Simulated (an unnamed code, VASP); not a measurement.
**Si64Ge7 (amorphous Si0.9Ge0.1) in two plane-wave programs**

Aim: how closely do two programs agree when they are given the same cell, functional and k mesh? The structure shown is the start of the unnamed-code relaxation below; VASP solves that cell, so the two are compared at the walk's first step.

Method: plane waves, with VASP 6.6.1 beside it; PBE, in the unnamed code.

## Step 1: Set-up

The cell holds 71 atoms: 64 Si and 7 Ge. Its edges and angles: a = 10.552 Å, b = 11.842 Å, c = 11.691 Å, α = 90.2°, β = 91.0°, γ = 89.9°. As first built, before any earlier steps moved the atoms or strained the cell (in the runner's words): 71 atoms (64 Si, 7 Ge) placed at random at 2.54 g/cm^3, melted at 3500 K for 10 ps at fixed volume with the Tersoff potential (Tersoff, Phys. Rev. B 39, 5566 (1989)). Quenched from 3500 K to 300 K at 100 K/ps and fixed volume, held 5 ps.

## Step 2: unnamed code: relaxation, PBE

The unnamed code runs on its default PAW (the set named soft_2) files.

The two programs are compared at the cell with which this relaxation starts, whose forces are those of its first step.

File input.yaml:

```yaml
crystal:
  lattice:
    - [10.55161, 0.00788, -0.09628]
    - [0.0078, 11.84164, -0.02392]
    - [-0.09532, -0.02392, 11.69074]
  atoms:
    - { symbol: Si, position: [0.03363, 0.63903, 0.86457] }
    - { symbol: Si, position: [0.46995, 0.67556, 0.43186] }
    - { symbol: Si, position: [0.02705, 0.34424, 0.23456] }
    - { symbol: Si, position: [0.56852, 0.54521, 0.94838] }
    - { symbol: Si, position: [0.75706, 0.5321, 0.54929] }
    - { symbol: Si, position: [0.49224, 0.79002, 0.11024] }
    - { symbol: Si, position: [0.54786, 0.98386, 0.06889] }
    - { symbol: Si, position: [0.2529, 0.69535, 0.46553] }
    - { symbol: Si, position: [0.24207, 0.48539, 0.04082] }
    - { symbol: Si, position: [0.5159, 0.52641, 0.29601] }
    - { symbol: Si, position: [0.88075, 0.91064, 0.65199] }
    - { symbol: Si, position: [0.22619, 0.25434, 0.23999] }
    - { symbol: Si, position: [0.20109, 0.11681, 0.081] }
    - { symbol: Si, position: [0.03034, 0.11114, 0.42276] }
    - { symbol: Si, position: [0.6927, 0.25352, 0.94644] }
    - { symbol: Si, position: [0.83156, 0.83617, 0.17427] }
    - { symbol: Si, position: [0.46166, 0.20592, 0.51531] }
    - { symbol: Si, position: [0.61482, 0.42314, 0.4438] }
    - { symbol: Si, position: [0.12446, 0.93434, 0.43369] }
    - { symbol: Si, position: [0.50214, 0.27326, 0.05158] }
    - { symbol: Si, position: [0.96021, 0.09506, 0.61461] }
    - { symbol: Si, position: [0.15934, 0.94179, 0.82455] }
    - { symbol: Si, position: [0.04818, 0.20132, 0.95348] }
    - { symbol: Si, position: [0.85672, 0.14054, 0.03096] }
    - { symbol: Si, position: [0.16051, 0.6789, 0.27777] }
    - { symbol: Si, position: [0.36541, 0.36725, 0.74373] }
    - { symbol: Si, position: [0.76556, 0.95814, 0.00981] }
    - { symbol: Si, position: [0.60977, 0.61495, 0.13496] }
    - { symbol: Si, position: [0.90409, 0.62675, 0.42763] }
    - { symbol: Si, position: [0.3184, 0.94767, 0.33869] }
    - { symbol: Si, position: [0.38168, 0.13601, 0.34182] }
    - { symbol: Si, position: [0.0739, 0.50755, 0.34624] }
    - { symbol: Si, position: [0.42404, 0.39992, 0.55121] }
    - { symbol: Si, position: [0.4958, 0.83475, 0.31568] }
    - { symbol: Si, position: [0.05053, 0.38977, 0.03896] }
    - { symbol: Si, position: [0.47189, 0.08984, 0.67486] }
    - { symbol: Si, position: [0.74876, 0.44583, 0.89103] }
    - { symbol: Si, position: [0.90641, 0.54122, 0.0039] }
    - { symbol: Si, position: [0.11019, 0.1489, 0.76272] }
    - { symbol: Si, position: [0.72777, 0.93679, 0.80407] }
    - { symbol: Si, position: [0.83106, 0.4215, 0.70369] }
    - { symbol: Si, position: [0.71561, 0.12223, 0.32452] }
    - { symbol: Si, position: [0.4042, 0.41728, 0.93208] }
    - { symbol: Si, position: [0.07331, 0.63749, 0.57678] }
    - { symbol: Si, position: [0.54312, 0.13899, 0.20187] }
    - { symbol: Si, position: [0.21051, 0.41214, 0.48485] }
    - { symbol: Si, position: [0.4736, 0.72546, 0.9045] }
    - { symbol: Si, position: [0.39245, 0.11104, 0.98025] }
    - { symbol: Si, position: [0.04708, 0.79575, 0.71845] }
    - { symbol: Si, position: [0.63347, 0.69354, 0.57457] }
    - { symbol: Si, position: [0.2745, 0.75195, 0.12069] }
    - { symbol: Si, position: [0.82769, 0.63425, 0.17864] }
    - { symbol: Si, position: [0.20483, 0.21775, 0.45568] }
    - { symbol: Si, position: [0.17934, 0.93564, 0.16799] }
    - { symbol: Si, position: [0.15672, 0.34138, 0.68026] }
    - { symbol: Si, position: [0.66379, 0.13222, 0.77823] }
    - { symbol: Si, position: [0.22153, 0.85216, 0.5924] }
    - { symbol: Si, position: [0.32899, 0.17406, 0.79342] }
    - { symbol: Si, position: [0.79919, 0.22671, 0.64874] }
    - { symbol: Si, position: [0.6798, 0.23642, 0.4786] }
    - { symbol: Si, position: [0.03717, 0.49981, 0.71866] }
    - { symbol: Si, position: [0.79482, 0.80615, 0.49368] }
    - { symbol: Si, position: [0.02752, 0.8413, 0.27623] }
    - { symbol: Si, position: [0.56541, 0.80223, 0.73576] }
    - { symbol: Ge, position: [0.44705, 0.90628, 0.58205] }
    - { symbol: Ge, position: [0.25325, 0.66164, 0.92924] }
    - { symbol: Ge, position: [0.0858, 0.82662, 0.98726] }
    - { symbol: Ge, position: [0.391, 0.93159, 0.83029] }
    - { symbol: Ge, position: [0.90909, 0.1683, 0.24012] }
    - { symbol: Ge, position: [0.36593, 0.40887, 0.19574] }
    - { symbol: Ge, position: [0.70669, 0.91351, 0.33728] }
kpoints:
  mp_grid: { grid: [1, 1, 1] }
hamiltonian:
  xc: pbe
scf:
  occupations: { method: gaussian, width: 0.025 }
output:
  forces: true
  eigenvalues: true
  stress: true
relax:
  f_tol: 0.05
  max_steps: 70
```

The run is started by

```sh
$ dft run input.yaml --threads 4 --pin off --max-ram 8192MiB --backend cpu --events-out ev --progress --plain --runs-dir out
```

Numbers of over 12 decimals in the logs are rounded to 6 here.

Log:

```text
Warning: output.stress: scf.convergence.dr2_threshold = 1e-7 eV (the SCF's general default) is looser than the 7.1e-9 eV advised for a printed stress (1e-10 eV for each atom of the cell: 71). What an SCF threshold leaves in a stress goes as its square root, and in the free energy as the threshold itself, and one threshold admits the most on a small cell: [figures from the program's tests cut] Every solve of this run  [...]
Engine: dft, aarch64-unknown-linux-gnu
Pseudopotentials: kind: paw
Pseudopotential: Si, paw, valence charge 4, recommended cutoff 420 eV (normal), Si.paw
Pseudopotential: Ge, paw, valence charge 14, recommended cutoff 420 eV (normal), Ge.paw
Functional definition: PBE
  parameter kappa = 0.804
  parameter beta = 0.066725
  exchange = pbe_x(kappa = kappa, mu = beta*pi^2/3)
  correlation = pbe_c(beta = beta)
Crystal: 71 atoms, lattice volume = 1460.623 Å³
Basis set: ecut = 420 eV, 28571 PW (Γ), exchange–correlation on 144×160×160 points (8 copies of the dense FFT grid, shifted against one another)
Bands: 248, of which v1, the nominal top of the filled ones, is band 177 counted from 1 (176 counted from 0)
Symmetry: 1 space group operations
Space group: P1 (ITA 1), of the structure as read, at distance tolerance 1.1e-4 Å
k-points: 1
Non-local potential: Si, projectors of the file, l = 0: 2, l = 1: 2, l = 2: 2
Non-local potential: Ge, projectors of the file, l = 0: 2, l = 1: 2, l = 2: 3, l = 3: 1
PAW form: soft (Blöchl's): semilocal exchange-correlation on the pseudo side does not see the compensation charge
PAW one-centre angular grid: Si, 110 points (default); XC on 64 Gauss nodes
PAW one-centre angular grid: Ge, 590 points (default); XC on 64 Gauss nodes
Initial density: superposition of atomic densities (neutral atoms: chi_scale 0, normalization atom), corrected by the library's trained network
Initial wavefunctions: pseudopotential atomic-orbital guess
Functional: x = pbe(κ = 0.804, μ = 0.219515), c = pbe(β = 0.066725)
SCF iter   1: F=—  HF=-70736.119971 eV  |F-HF|=—  |Δ(HF+E_count)|=         —  Δρ=4.27e-3  dr2=7.45e-1  ethr=1.77e-3  ⟨swp⟩=6.0  Hψ=1086  notcnv=0  defer=29
preconditioner: auto → Resta (q_TF=auto, 2.154 Å⁻¹)  ε∞=5.7  [insulator: Δε(μ)=0.488 eV  Ē_g=7.563 eV  σ=0.025 eV  W_gap=1.00  n_scr=250 (ndim 8)  ℏωp=16.4 eV  f_vac=0.013  D(μ)=0.00/eV (n_scr^D=0)  ε∞_Penn≈5.7]
SCF iter   2: F=—  HF=-70735.996681 eV  |F-HF|=—  |Δ(HF+E_count)|=   1.23e-1  Δρ=2.23e-3  dr2=1.12e-1  ethr=2.10e-4  ⟨swp⟩=2.0  Hψ=294  notcnv=0  defer=62
SCF iter   3: F=—  HF=-70735.980004 eV  |F-HF|=—  |Δ(HF+E_count)|=   1.67e-2  Δρ=7.02e-4  dr2=1.64e-2  ethr=3.15e-5  ⟨swp⟩=3.0  Hψ=279  notcnv=0  defer=65
SCF iter   4: F=—  HF=-70735.980534 eV  |F-HF|=—  |Δ(HF+E_count)|=   5.29e-4  Δρ=2.52e-4  dr2=3.45e-3  ethr=4.64e-6  ⟨swp⟩=2.0  Hψ=354  notcnv=0  defer=65
SCF iter   5: F=—  HF=-70735.980896 eV  |F-HF|=—  |Δ(HF+E_count)|=   3.62e-4  Δρ=1.04e-4  dr2=4.84e-4  ethr=9.74e-7  ⟨swp⟩=2.0  Hψ=405  notcnv=0  defer=65
SCF iter   6: F=—  HF=-70735.981201 eV  |F-HF|=—  |Δ(HF+E_count)|=   3.05e-4  Δρ=4.37e-5  dr2=1.13e-4  ethr=1.37e-7  ⟨swp⟩=2.0  Hψ=358  notcnv=0  defer=65
SCF iter   7: F=-70735.981265 eV  HF=-70735.981276 eV  |F-HF|=1.18e-5  |Δ(HF+E_count)|=   7.58e-5  Δρ=2.12e-5  dr2=3.65e-5  ethr=1.77e-8  ⟨swp⟩=13.0  Hψ=1448  notcnv=0
SCF 1 converged in 7 iterations: F = -70735.981265 eV  dr2 = 3.65e-5
  greatest PAW one-centre occupation: 0.998 electrons in one spin orbital (limit 2), on the Ge atom at site 66 (counted from 0), in its partial waves of l = 2
relax step   1: F+E_penalty+E_count = -70735.98126467 eV  Δ(F+E_penalty+E_count) = +0.000e0 eV  max|allowed force component| = 1.902e-1 eV/Å  Δτ_max = 0.0000 Å  (7 SCF iters, dr2 threshold 6.25e-5 eV, accepted)
Initial density: handed on by an earlier stage of this run
Initial wavefunctions: those handed on with the density
iter 1 solved again at ethr=2.97e-6 eV; its pass at ethr=3.10e-3 eV (dr2=1.05e-2 eV) is discarded
[...]
atom  69  Ge    -0.01275822     0.00110988     0.01357446
  atom  70  Ge     0.00085969    -0.01550269    -0.00788645
  atom  71  Ge    -0.00257679    -0.00726454    -0.01010994
  max |Σ_I F_I| component: 3.55e-5 eV/Å
--- Stress (GPa, compression-positive) ---
        0.808903       0.064200       0.014397
        0.064200       0.365750      -0.060234
        0.014397      -0.060234       0.550021
  P = ⅓ Tr σ = 0.5749 GPa (5.749 kbar)
--- Band table (eV) ---
  k-point 0: bands = [... 173 lower, 5.9058, 6.0088, 6.1362, 6.2642, 6.6661, 6.8128, 6.9089, 6.9699, ... 67 higher]
--- Relaxed structure (3 steps of the walk, 3 accepted, 0 SCFs on fresh bases) ---
  F+E_penalty+E_count = -70736.01766620 eV   max|allowed force component| = 3.947e-2 eV/Å
  atoms:
    - { symbol: Si, position: [0.032653, 0.639394, 0.865176] }
    - { symbol: Si, position: [0.471143, 0.674898, 0.431854] }
    - { symbol: Si, position: [0.024464, 0.344722, 0.234405] }
    - { symbol: Si, position: [0.568378, 0.545421, 0.948378] }
    - { symbol: Si, position: [0.757930, 0.531615, 0.549999] }
    - { symbol: Si, position: [0.493450, 0.790095, 0.110908] }
    - { symbol: Si, position: [0.547661, 0.983575, 0.068499] }
    - { symbol: Si, position: [0.253074, 0.695276, 0.465656] }
    - { symbol: Si, position: [0.241164, 0.486718, 0.041494] }
    - { symbol: Si, position: [0.516593, 0.526153, 0.295805] }
    - { symbol: Si, position: [0.880978, 0.911009, 0.651780] }
    - { symbol: Si, position: [0.225145, 0.254710, 0.240084] }
    - { symbol: Si, position: [0.200233, 0.117507, 0.081423] }
    - { symbol: Si, position: [0.028947, 0.111664, 0.422388] }
    - { symbol: Si, position: [0.691733, 0.253993, 0.945895] }
    - { symbol: Si, position: [0.830672, 0.835554, 0.173306] }
    - { symbol: Si, position: [0.460448, 0.206124, 0.515476] }
    - { symbol: Si, position: [0.616140, 0.422667, 0.443164] }
    - { symbol: Si, position: [0.122406, 0.934526, 0.433994] }
    - { symbol: Si, position: [0.501116, 0.274370, 0.052336] }
    - { symbol: Si, position: [0.960736, 0.094682, 0.614174] }
    - { symbol: Si, position: [0.158220, 0.941171, 0.825013] }
    - { symbol: Si, position: [0.047967, 0.202087, 0.952735] }
    - { symbol: Si, position: [0.855889, 0.140557, 0.030392] }
[...]
- { symbol: Si, position: [0.221996, 0.852703, 0.591853] }
    - { symbol: Si, position: [0.330604, 0.173636, 0.792902] }
    - { symbol: Si, position: [0.799987, 0.226922, 0.649204] }
    - { symbol: Si, position: [0.681065, 0.236102, 0.478453] }
    - { symbol: Si, position: [0.039240, 0.499341, 0.720339] }
    - { symbol: Si, position: [0.795995, 0.806541, 0.493629] }
    - { symbol: Si, position: [0.026852, 0.841221, 0.276016] }
    - { symbol: Si, position: [0.565944, 0.801969, 0.736270] }
    - { symbol: Ge, position: [0.450055, 0.905319, 0.579975] }
    - { symbol: Ge, position: [0.253505, 0.662446, 0.929412] }
    - { symbol: Ge, position: [0.082979, 0.826918, 0.987906] }
    - { symbol: Ge, position: [0.391919, 0.931668, 0.830021] }
    - { symbol: Ge, position: [0.909101, 0.167575, 0.238693] }
    - { symbol: Ge, position: [0.365678, 0.409245, 0.195919] }
    - { symbol: Ge, position: [0.706874, 0.913111, 0.337238] }
```

Wall time 32 s (4 threads of Arm Neoverse V1, shared host); peak memory 1.4 GiB.

## Step 3: VASP: single point, PBE, start cell, pair 1

The same cell, functional, mesh and smearing now go to VASP, with its own data sets.

Lines of VASP's logs that name or quote its potential files are left out.

File INCAR:

```
SYSTEM = Si64Ge7
PREC = Accurate
ENCUT = 410
EDIFF = 1E-06
NELM = 120
ISMEAR = 0
SIGMA = 0.025
LREAL = Auto
ALGO = Normal
GGA = PE
NBANDS = 232
LORBIT = 11
LWAVE = .FALSE.
LCHARG = .FALSE.
ISIF = 2
LASPH = .TRUE.
GGA_COMPAT = .FALSE.
EFERMI = MIDGAP
NCORE = 2
```

File POSCAR:

```
Si64Ge7
1.0
   10.5516100000      0.0078800000     -0.0962800000
    0.0078000000     11.8416400000     -0.0239200000
   -0.0953200000     -0.0239200000     11.6907400000
Si Ge
64 7
Direct
    0.0336276724      0.6390259666      0.8645665863
    0.4699468502      0.6755590440      0.4318636677
    0.0270454297      0.3442426448      0.2345564283
    0.5685243342      0.5452120913      0.9483812826
    0.7570605822      0.5321031041      0.5492909516
    0.4922420304      0.7900221659      0.1102402750
    0.5478588132      0.9838612502      0.0688905756
    0.2529045855      0.6953464700      0.4655293284
    0.2420677940      0.4853862237      0.0408200615
    0.5159032220      0.5264064112      0.2960088757
    0.8807513731      0.9106386745      0.6519930491
    0.2261922143      0.2543362379      0.2399900699
    0.2010887270      0.1168126164      0.0810004311
    0.0303395040      0.1111394493      0.4227601968
    0.6927034830      0.2535189625      0.9464377503
    0.8315593020      0.8361693050      0.1742715773
    0.4616559323      0.2059164444      0.5153115846
    0.6148163403      0.4231399429      0.4437970586
    0.1244598022      0.9343379018      0.4336878891
    0.5021399527      0.2732625614      0.0515777851
    0.9602082516      0.0950573555      0.6146080250
    0.1593358616      0.9417924887      0.8245473369
    0.0481836588      0.2013173419      0.9534772507
    0.8567180674      0.1405370901      0.0309600986
    0.1605140135      0.6788991491      0.2777662968
    0.3654065978      0.3672473274      0.7437310130
    0.7655572900      0.9581360476      0.0098134481
    0.6097712166      0.6149505744      0.1349630896
    0.9040869861      0.6267463593      0.4276322344
    0.3183961481      0.9476721532      0.3386888682
    0.3816783590      0.1360089188      0.3418176545
    0.0738981393      0.5075479113      0.3462360346
    0.4240416643      0.3999229479      0.5512134295
    0.4957991529      0.8347529655      0.3156774364
    0.0505300697      0.3897714997      0.0389614660
    0.4718926000      0.0898375627      0.6748574285
    0.7487630010      0.4458261772      0.8910261509
    0.9064067371      0.5412215576      0.0039017941
    0.1101861378      0.1488962690      0.7627207790
    0.7277692263      0.9367873488      0.8040703646
    0.8310569034      0.4215027325      0.7036933936
    0.7156140342      0.1222316816      0.3245237770
    0.4042028662      0.4172825910      0.9320794108
    0.0733069579      0.6374893143      0.5767818580
    0.5431169452      0.1389882636      0.2018705316
    0.2105082500      0.4121421313      0.4848475096
    0.4736014869      0.7254572520      0.9044980291
    0.3924492365      0.1110365681      0.9802494117
    0.0470805327      0.7957524665      0.7184461645
    0.6334728689      0.6935400851      0.5745727171
    0.2745020556      0.7519502153      0.1206866038
    0.8276917974      0.6342492183      0.1786423620
    0.2048253232      0.2177473582      0.4556793752
    0.1793389806      0.9356394191      0.1679916970
    0.1567229736      0.3413831925      0.6802610591
    0.6637896472      0.1322185588      0.7782289517
    0.2215321549      0.8521559997      0.5924015663
    0.3289896875      0.1740625547      0.7934175855
    0.7991927022      0.2267101736      0.6487415836
    0.6797992182      0.2364192233      0.4786015442
    0.0371700495      0.4998123047      0.7186571802
    0.7948237094      0.8061506400      0.4936820723
    0.0275188734      0.8413015980      0.2762334507
    0.5654090347      0.8022321279      0.7357641154
    0.4470514219      0.9062764889      0.5820521408
    0.2532518163      0.6616424591      0.9292405419
    0.0858028549      0.8266202318      0.9872628982
    0.3909997644      0.9315922042      0.8302921066
    0.9090911486      0.1683026993      0.2401176569
    0.3659316895      0.4088706033      0.1957371465
    0.7066906793      0.9135135922      0.3372833049
```

File KPOINTS:

```
Automatic mesh
0
Gamma
1 1 1
0 0 0
```

PAW data sets: Si and Ge_d (PBE family, release 64).

The run is started by

```sh
$ mpirun -np 8 vasp_gam
```

Log:

```text
[banner, memory and clock lines left out]
running    8 mpi-ranks, on    1 nodes
[...]
LDA part: xc-table for (Slater+PW92), standard interpolation
 POSCAR, INCAR and KPOINTS ok, starting setup
[...]
entering main loop
       N       E                     dE             d eps       ncg     rms          rms(c)
DAV:   1     0.420847932757E+04    0.42085E+04   -0.11178E+05   552   0.183E+03
DAV:   2     0.518119103032E+03   -0.36904E+04   -0.34994E+04   488   0.515E+02
DAV:   3    -0.274203747413E+03   -0.79232E+03   -0.73241E+03   576   0.173E+02
DAV:   4    -0.361091190010E+03   -0.86887E+02   -0.83936E+02   592   0.618E+01
[...]
DAV:  16    -0.358036072314E+03   -0.35827E-05   -0.44167E-06   480   0.457E-03    0.355E-03
DAV:  17    -0.358036073613E+03   -0.12992E-05   -0.95786E-07   352   0.384E-03    0.181E-03
DAV:  18    -0.358036073958E+03   -0.34484E-06   -0.21250E-07   296   0.225E-03
   1 F= -.35803607E+03 E0= -.35803607E+03  d E =-.138080E-30
```

From OUTCAR (step 3):

```text
 POSITION                                       TOTAL-FORCE (eV/Angst)
 -----------------------------------------------------------------------------------
      0.27740      7.54670     10.08890        -0.079863      0.003270     -0.015526
      4.92280      7.99310      4.98740         0.089572      0.016272     -0.067344
      0.26570      4.07100      2.73130        -0.110736      0.054764      0.012679
      5.91270      6.43800     11.01950         0.006175      0.081570      0.033591
      7.94000      6.29380      6.33600         0.040403     -0.027571      0.054576
      5.18960      9.35640      1.22250         0.119231      0.030417     -0.008242
      5.78190     11.65320      0.72910        -0.071909     -0.015148      0.022418
      2.62960      8.22490      5.40140        -0.059090      0.023456     -0.000223
      2.55410      5.74870      0.44230         0.013440      0.090331      0.031182
      5.41950      6.23050      3.39830        -0.002769      0.011414     -0.004532
      9.23830     10.77480      7.51570        -0.035659      0.059830     -0.058836
      2.36580      3.00780      2.77780         0.058200     -0.065282     -0.019406
      2.11500      1.38290      0.92480        -0.053920     -0.029323      0.086894
      0.28070      1.30620      4.93680        -0.103168     -0.044815      0.000797
[...]
-----------------------------------------------------------------------------------
    total drift:                               -0.008036     -0.009362     -0.002852

  FREE ENERGIE OF THE ION-ELECTRON SYSTEM (eV)
  ---------------------------------------------------
  free  energy   TOTEN  =      -358.0360739578 eV

  energy  without entropy=     -358.0360739578  energy(sigma->0) =     -358.03607396
```

The run ends at a pressure of 0.67 GPa, with forces up to 0.20 eV/Å.

## Step 4: Comparison

Known differences besides the potentials themselves: the cutoff is 420 eV in the unnamed code and 410 eV in VASP (PREC = Accurate, projectors in real space). Total energies have different zeros and are not compared.

Forces on 10 of the 71 atoms, those with the largest forces and the largest differences (eV/Å; atoms numbered as in POSCAR):

```tsv
atom	unnamed code x, y, z	VASP x, y, z
Si14	-0.111, -0.043, -0.005	-0.103, -0.045, 0.001
Si17	-0.136, -0.025, 0.067	-0.136, -0.025, 0.063
Si26	0.190, 0.024, 0.056	0.186, 0.021, 0.056
Si39	-0.137, 0.008, -0.013	-0.137, 0.011, -0.012
Si52	0.159, 0.006, 0.029	0.154, 0.008, 0.023
Si53	0.013, 0.122, 0.071	0.011, 0.123, 0.065
Si55	-0.121, -0.076, -0.042	-0.120, -0.069, -0.040
Si57	-0.034, 0.003, -0.024	-0.039, 0.002, -0.032
Si60	0.144, 0.016, -0.056	0.142, 0.019, -0.058
Ge69	0.094, 0.010, -0.085	0.086, 0.012, -0.080
```

The forces differ by 2.7 meV/Å r.m.s., which is 4.7 % of the r.m.s. force of 0.058 eV/Å (both taken over all components).

(Part 1 of 3 ends here.)

[Lines on the potential files, build, host, timing and source positions are cut from VASP's logs without a mark.]

[Logs are printed without paths, hosts, clocks, repeated set-up lines and the standing remarks that a program may print on its own settings, such as how far it seeks lower states.]

[Hosts, paths, dates, database ids (printed as entryN), source tags and the programs' standing remarks are cut or masked in the printed files.]

[VASP runs that did not converge can be left out without a line of their own.]
